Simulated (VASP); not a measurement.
Input of a VASP 6.6.1 run:

The input INCAR:

```
ALGO     = Normal         # electronic algorithm
EDIFF    = 1E-6           # SCF threshold, eV
ENCUT    = 520            # plane-wave cutoff, eV
GGA      = PS             # functional
ISIF     = 2              # what is computed and relaxed
ISMEAR   = -1             # smearing method
LASPH    = T              # aspherical terms in the spheres
LCHARG   = F              # write CHGCAR
LREAL    = Auto         
LWAVE    = F              # write WAVECAR
NBANDS   = 130            # bands
NELECT   = 224.0        
NELM     = 60             # most SCF steps
PREC     = Accurate       # precision mode
SIGMA    = 0.05           # smearing width, eV
```

The input KPOINTS:

```
k-points
0
Gamma
  1 1 1
```

Contents of POSCAR:

```
Bi8HCl8O8
1.0
    7.7867930000      0.0000000000      0.0000000000
    0.0000000000      7.7867930000      0.0000000000
    0.0000000000      0.0000000000      7.4931890000
Bi Cl O H
8 8 8 1
Direct
   -0.0007833777      0.2446706879      0.8462885428
    0.2573331537     -0.0244645003      0.1718894319
   -0.0146144889      0.7624191371      0.8252561092
    0.2393796779      0.4937591124      0.1651633237
    0.5014130978      0.2646147137      0.8246555639
    0.7517729057     -0.0111470794      0.1692737231
    0.5010535146      0.7512078464      0.8092816023
    0.7546880982      0.4961477723      0.1621072150
    0.2395979962      0.0052139565      0.6502571869
    0.0133559477      0.2224407404      0.3829210767
    0.2917375613      0.5214341771      0.6045623566
    0.0116992965      0.7487549753      0.3212650849
    0.7670423498      0.0071017683      0.6441449695
    0.5180438211      0.2529539439      0.4282021980
    0.7497695136      0.4901632803      0.6368983887
    0.4624625311      0.7575904483      0.3582186436
   -0.0057918581     -0.0149227031      0.0032963268
    0.2510789744      0.2449018486     -0.0086078170
    0.0072045064      0.4840888926     -0.0034564723
    0.2498075909      0.7352063937     -0.0023621451
    0.5014901513     -0.0369471745     -0.0124646529
    0.7565630677      0.2507836024     -0.0057518901
    0.5174530773      0.5177227647     -0.0151737798
    0.7423210043      0.7632410416     -0.0099690532
    0.3442623940      0.0838085718      0.5292272756
```

Potentials or basis: VASP PAW PBE potentials, release 64 (Bi_d, Cl, O, H).

Command:

```bash
$ cat potpaw_PBE.64/Bi_d/POTCAR potpaw_PBE.64/Cl/POTCAR potpaw_PBE.64/O/POTCAR potpaw_PBE.64/H/POTCAR > POTCAR
$ mpirun -np 1 vasp_gam > vasp.out
```

Problem. Estimate the largest force.

Solution. 2.793 eV/Å.

Problem. Estimate the band gap on the k mesh.

Solution. 2.65 eV, direct.

Forces on the atoms (eV/Å):
```
Bi   0.066  0.039 -0.964
Bi   0.300  0.081 -1.352
Bi  -0.174 -1.131  0.519
Bi   0.705 -0.029 -0.269
Bi   0.140  0.272  0.640
Bi  -0.557  0.279 -0.418
Bi   0.087 -0.798  0.267
Bi  -0.148  0.268 -0.777
Cl   0.346 -0.200 -0.404
Cl  -0.056  0.368 -0.792
Cl  -0.764 -0.607  0.897
Cl  -0.369 -0.177  0.332
Cl  -0.066 -0.498  0.131
Cl  -0.618 -1.034 -0.831
Cl   0.368  0.384  0.366
Cl   0.822  0.282 -0.146
O    0.517  0.829  0.032
O    0.716  0.113  0.347
O   -1.096  1.155  0.475
O   -0.438  0.426 -0.363
O   -0.428  2.503  1.163
O   -0.918 -0.330  0.848
O   -0.374 -1.244  0.477
O    1.517 -1.508  0.129
H    0.424  0.558 -0.308
```

Caveat: the cell carries a net charge on a neutralising background, which shifts energy and pressure; the cell is charged against a uniform background, so pressure and absolute levels hang on convention; the PAW data sets were made with another functional, which shifts forces and pressure a little; spin-orbit coupling is left out, which as a rule narrows the gap of such compounds by several tenths of an eV. PBEsol gaps usually lie below the measured ones, often by a third to a half.

The PBEsol single point behind this (25 atoms in its input) took 54 s on one MPI rank of AMD EPYC 9R45 (Zen 5). The host was shared with other jobs.
